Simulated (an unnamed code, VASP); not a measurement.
# BiTeBr in two plane-wave programs, part 2 of 2

One calculation is typed for both programs; each brings its own data sets and cutoff. How far apart do they land? The cell is taken from a series of VASP runs on this material, whose earlier steps may have relaxed, scaled or displaced it; both programs get it as it stands.

VASP 6.6.1 and the unnamed code.

So far: The starting structure; VASP: relaxation of cell and atoms, r2SCAN with rVV10.

### Step 3. The unnamed code: relaxation of cell and atoms, r2SCAN with rVV10

Level of this step: the unnamed code beside VASP: Kohn-Sham DFT, plane waves, r2SCAN with rVV10 (unnamed code).

The unnamed code runs on its default PAW (the set named soft_2) files.

The same cell, functional, mesh and smearing now go to the unnamed code, which takes its cutoff from its data sets.

Input file input.yaml:

```yaml
crystal:
  lattice:
    - [4.2889649009, 0.0, 0.0]
    - [-2.1444824505, 3.7143525602, 0.0]
    - [0.0, 0.0, 6.6213886049]
  atoms:
    - { symbol: Bi, position: [0.0, 0.0, 0.0069769634] }
    - { symbol: Te, position: [0.3333333333, 0.6666666667, 0.2693359969] }
    - { symbol: Br, position: [0.6666666667, 0.3333333333, 0.7236870397] }
hamiltonian:
  xc: r2scan
  pseudopotentials: { kind: paw }
  dispersion: rvv10
kpoints:
  mp_grid: { grid: [6, 6, 4] }
scf:
  occupations: { method: gaussian, width: 0.03 }
relax:
  f_tol: 0.01
  max_steps: 60
  cell: { stress_tol: 0.05 }
output:
  forces: true
  stress: true
  write_density: true
  write_potential: true
  elf: true
  volumetric_format: npy
```

Launch:

```
$ dft run input.yaml --threads 4 --pin off --max-ram 9216MiB --backend cpu --events-out ev --progress --plain --runs-dir out
```

Numbers of over 12 decimals in the logs are rounded to 6 here.

Log:

```text
Engine: dft, aarch64-unknown-linux-gnu
Pseudopotentials: kind: paw
Pseudopotential: Bi, paw, valence charge 15, recommended cutoff 500 eV (meta_gga), Bi.paw
Pseudopotential: Te, paw, valence charge 16, recommended cutoff 500 eV (meta_gga), Te.paw
Pseudopotential: Br, paw, valence charge 7, recommended cutoff 500 eV (meta_gga), Br.paw
Functional definition: r2SCAN+rVV10
  parameter k0 = 0.174
  parameter k1 = 0.065
  parameter a1 = 4.9479
  exchange = r2scan_x(k0 = k0, k1 = k1, a1 = a1)
  correlation = r2scan_c + rvv10(11.95, 0.0093)
Crystal: 3 atoms, lattice volume = 105.484 Å³
Basis set: ecut = 500 eV, 2683 PW (Γ), exchange–correlation on 144×144×216 points (64 copies of the dense FFT grid, shifted against one another)
Bands: 23, of which v1, the nominal top of the filled ones, is band 19 counted from 1 (18 counted from 0)
Symmetry: 6 space group operations
Space group: P3m1 (ITA 156), of the structure as read, at distance tolerance 4.7e-5 Å
k-points: 24 of 144 (time reversal used)
Non-local potential: Bi, projectors of the file, l = 0: 2, l = 1: 2, l = 2: 2, l = 3: 2
Non-local potential: Te, projectors of the file, l = 0: 2, l = 1: 2, l = 2: 2, l = 3: 2
Non-local potential: Br, projectors of the file, l = 0: 2, l = 1: 2, l = 2: 2
PAW form: soft (Blöchl's): semilocal exchange-correlation on the pseudo side does not see the compensation charge
rVV10 density: all electrons in the spheres
PAW frozen core: Bi, regenerated for the run's functional (the file was generated under x = pbe(κ = 0.804, μ = 0.219515), c = pbe(β = 0.066725))
PAW frozen core: Te, regenerated for the run's functional (the file was generated under x = pbe(κ = 0.804, μ = 0.219515), c = pbe(β = 0.066725))
PAW frozen core: Br, regenerated for the run's functional (the file was generated under x = pbe(κ = 0.804, μ = 0.219515), c = pbe(β = 0.066725))
PAW one-centre angular grid: Bi, 590 points (default); XC on 160 Gauss nodes
PAW one-centre angular grid: Te, 590 points (default); XC on 160 Gauss nodes
PAW one-centre angular grid: Br, 302 points (default); XC on 160 Gauss nodes
Initial density: superposition of atomic densities (neutral atoms: chi_scale 0, normalization atom), corrected by the library's trained network
Initial wavefunctions: pseudopotential atomic-orbital guess
Functional: x = r2scan, c = r2scan + rvv10(b = 11.95, C = 0.0093); τ floored in thin density (d = 2e-4 eV/Å³)
SCF iter   1: F=—  HF=-22193.665288 eV  |F-HF|=—  |Δ(HF+E_count)|=         —  Δρ=3.40e-3  dr2=2.90e-2  dr2_τ=5.59e-3  ethr=1.77e-3  ⟨swp⟩=7.8  Hψ=3071  notcnv=0
preconditioner: auto → Resta (q_TF=auto, 2.301 Å⁻¹)  ε∞=3.7  [insulator: Δε(μ)=1.443 eV  Ē_g=9.345 eV  σ=0.030 eV  W_gap=1.00  n_scr=22 (ndim 8)  ℏωp=15.3 eV  f_vac=0.052  D(μ)=0.00/eV (n_scr^D=0)  ε∞_Penn≈3.7]
SCF iter   2: F=—  HF=-22193.672826 eV  |F-HF|=—  |Δ(HF+E_count)|=   7.54e-3  Δρ=1.77e-3  dr2=5.83e-3  dr2_τ=1.55e-4  ethr=7.64e-5  ⟨swp⟩=2.9  Hψ=945  notcnv=0
SCF iter   3: F=—  HF=-22193.672836 eV  |F-HF|=—  |Δ(HF+E_count)|=   9.96e-6  Δρ=4.38e-4  dr2=2.03e-4  dr2_τ=8.41e-6  ethr=1.53e-5  ⟨swp⟩=2.7  Hψ=1012  notcnv=0
SCF iter   4: F=—  HF=-22193.672872 eV  |F-HF|=—  |Δ(HF+E_count)|=   3.66e-5  Δρ=1.30e-4  dr2=3.88e-5  dr2_τ=6.15e-7  ethr=5.34e-7  ⟨swp⟩=2.0  Hψ=1008  notcnv=0
SCF iter   5: F=—  HF=-22193.672863 eV  |F-HF|=—  |Δ(HF+E_count)|=   8.96e-6  Δρ=4.56e-5  dr2=4.20e-6  dr2_τ=1.25e-7  ethr=1.02e-7  ⟨swp⟩=2.0  Hψ=1007  notcnv=0
SCF iter   6: F=—  HF=-22193.672864 eV  |F-HF|=—  |Δ(HF+E_count)|=   9.07e-7  Δρ=1.73e-5  dr2=3.65e-7  dr2_τ=1.12e-8  ethr=1.10e-8  ⟨swp⟩=2.0  Hψ=743  notcnv=0
SCF iter   7: F=-22193.672865 eV  HF=-22193.672865 eV  |F-HF|=1.35e-9  |Δ(HF+E_count)|=   2.23e-7  Δρ=3.41e-6  dr2=1.79e-8  dr2_τ=4.47e-10  ethr=2.63e-10  ⟨swp⟩=10.5  Hψ=4239  notcnv=0
SCF 1 converged in 7 iterations: F = -22193.672865 eV  dr2 = 1.79e-8
  greatest PAW one-centre occupation: 0.997 electrons in one spin orbital (limit 2), on the Te atom at site 1 (counted from 0), in its partial waves of l = 2
relax step   1: F+E_penalty+E_count = -22193.67286459 eV  Δ(F+E_penalty+E_count) = +0.000e0 eV  max|allowed force component| = 3.547e-2 eV/Å  Δτ_max = 0.0000 Å  P = -0.162 GPa  Ω = 105.484 Å³  (7 SCF iters, dr2 threshold 1.00e-7 eV, accepted)
[...]
relax step   2: F+E_penalty+E_count = -22193.67295343 eV  Δ(F+E_penalty+E_count) = -8.885e-5 eV  max|allowed force component| = 4.896e-2 eV/Å  Δτ_max = 0.0041 Å  P = +0.096 GPa  Ω = 105.072 Å³  energy of the carried Pulay correction = +5.290e-5 eV  (5 SCF iters, dr2 threshold 7.86e-8 eV, accepted)
[...]
relax step   3: F+E_penalty+E_count = -22193.67310714 eV  Δ(F+E_penalty+E_count) = -1.537e-4 eV  max|allowed force component| = 2.241e-3 eV/Å  Δτ_max = 0.0039 Å  P = +0.002 GPa  Ω = 105.113 Å³  energy of the carried Pulay correction = +4.768e-5 eV  (5 SCF iters, dr2 threshold 1.50e-7 eV, accepted)
[...]
relax step   4: F+E_penalty+E_count = -22193.67305838 eV  Δ(F+E_penalty+E_count) = +4.877e-5 eV  max|allowed force component| = 2.115e-3 eV/Å  Δτ_max = 0.0000 Å  P = +0.001 GPa  Ω = 105.113 Å³  stress off target by 8.85e-3 GPa  SCF on the basis re-selected at this cell (its energy is not comparable with the rows above)  (5 SCF iters)
basis re-selected at this cell: Δ(F+E_penalty+E_count) = +4.877e-5 eV, ΔP = -0.000 GPa vs the last step (what re-selecting the basis moved, of the pressure what is left beyond the Pulay correction that the steps carried, after the strain that the cell walked since its last selection, with what the two solves' SCF thresholds leave and, on support functions, any second-order correction that the steps lacked; it is no m [...]
SCF converged after 5 iterations
Free energy (F): -22193.673058 eV
Harris-Foulkes:  -22193.673058 eV  (|F-HF|=1.46e-11)
Internal energy: -22193.673058 eV  (E = F + TS)
E sigma→0 (E₀):  -22193.673058 eV
Fermi energy:    6.728095 eV
--- Per-component energies (eV) ---
  E_band       = -473.429347
  E_kinetic    = 613.072470
  E_local      = -3649.159237  (includes V_loc(G=0)·N_el)
  E_nonlocal   = 322.374029
  E_hartree    = 1647.900277
  E_xc         = -499.951293
  E_vxc        = -381.545001  (∫ρ·V_xc dr)
  E_paw        = -17644.688353  (= ΣΔE_a)
  E_vpaw       = -697.241205  (= ΣTr[D̂ρ^β])
  E_aug_tail   = -0.000144  (compensation charges beyond the density's cutoff)
  E_vtau       = 23.269206  (kinetic-family band-sum trace: ∫τ·v_τ [+ j·A + Jᵃ·Aᵃ] dr)
  E_ewald      = -2984.223017
  E_core_change = 1.002209  (= ΣΔE_core)
  E_smearing   = -0.000000  (= −TS)
  E_closure    = 0.000000  (closes the sum)
  Σ components = -22193.673058   (vs F -22193.673058, Δ=0.00e0)
--- Forces (eV/Å), atoms counted from 1 ---
  atom   1  Bi     0.00000000    -0.00000000     0.00211422
  atom   2  Te     0.00000000    -0.00000000    -0.00074939
  atom   3  Br    -0.00000000     0.00000000    -0.00136684
  max |Σ_I F_I| component: 2.02e-6 eV/Å
--- Stress (GPa, compression-positive) ---
        0.006285       0.000000      -0.000000
        0.000000       0.006285      -0.000000
       -0.000000      -0.000000      -0.008847
  P = ⅓ Tr σ = 0.0012 GPa (0.012 kbar)
--- Band table (eV; the first three rows and the last of 24) ---
  k-point 0: bands = [... 15 lower, 3.9760, 5.1627, 5.2459, 5.2459, 7.8540, 8.5521, 8.5521, 12.9797]
  k-point 1: bands = [... 15 lower, 3.9608, 5.3050, 5.3050, 5.6182, 7.6736, 8.4298, 8.4298, 12.7715]
  k-point 2: bands = [... 15 lower, 3.9465, 5.3658, 5.3658, 6.0089, 7.4473, 8.3092, 8.3092, 12.4907]
  k-point 23: bands = [... 15 lower, 2.2202, 4.6149, 5.0609, 5.4451, 8.3389, 9.3203, 9.6575, 13.4391]
--- Relaxed structure (3 steps of the walk, 3 accepted, 1 SCFs on fresh bases) ---
  F+E_penalty+E_count = -22193.67305838 eV   max|allowed force component| = 2.115e-3 eV/Å   (the final SCF, on the basis selected at the relaxed cell)
  cell:  # Å, volume = 105.1125 Å³
    - [4.283254, 2.882892353183205e-11, -2.5445131199438047e-19]
    - [-2.141627, 3.709406, 4.2824479009811574e-19]
    - [-3.9282695397788594e-19, 5.3661159841468e-19, 6.615706]
  atoms:
    - { symbol: Bi, position: [0, 0, 0.00709625] }
    - { symbol: Te, position: [0.333333, 0.666667, 0.269310] }
    - { symbol: Br, position: [0.666667, 0.333333, 0.723594] }
```

The job ended after 38 s (4 threads of Arm Neoverse N1, shared host; peak memory 0.7 GiB; 2.4 min of CPU time).

### Step 4. Differences

Known differences besides the potentials themselves: VASP keeps PBE cores, the unnamed code makes them for the functional; both relaxations stop at a tolerance, which leaves soft axes loose, and VASP keeps its plane-wave basis; the data sets hold 38 valence electrons in the unnamed code (default PAW (the set named soft_2) files) and 28 in VASP; the cutoff is 500 eV in the unnamed code and 450 eV in VASP; the unnamed code adds a Pulay correction to the stress that steers its cell, VASP none. Total energies have different zeros and are not compared.

Compared:

| quantity | unnamed code | VASP | difference |
| --- | --- | --- | --- |
| volume (Å³) | 105.11 | 105.48 | -0.35 % |
| edge a after relaxation, in the typed setting (Å) | 4.283 | 4.289 | -0.13 % |
| edge c after relaxation, in the typed setting (Å) | 6.616 | 6.621 | -0.09 % |

The walks stopped with 0.00 GPa left in the unnamed code and 0.00 GPa in VASP; each walk ends within a tolerance, so the volume difference is uncertain by about these residues over the bulk modulus, most in soft cells.

### Step 5. Results

```json
{"difference in volume (relaxation of cell and atoms, r2SCAN with rVV10)": "-0.35 %"}
```

In words: The difference in volume is -0.35 % (relaxation of cell and atoms, r2SCAN with rVV10), within the 1.2 % picked in this series as the mark of a large difference, as far as the stopping tolerances let one tell. Such differences can come from data sets, numerical settings and the points named under the comparisons, not from the functional's error against experiment.

[Lines on the potential files, build, host, timing and source positions are cut from VASP's logs without a mark.]

[Logs are printed without paths, hosts, clocks, repeated set-up lines and the standing remarks that a program may print on its own settings, such as how far it seeks lower states.]

[Hosts, paths, dates, database ids (printed as entryN), source tags and the programs' standing remarks are cut or masked in the printed files.]
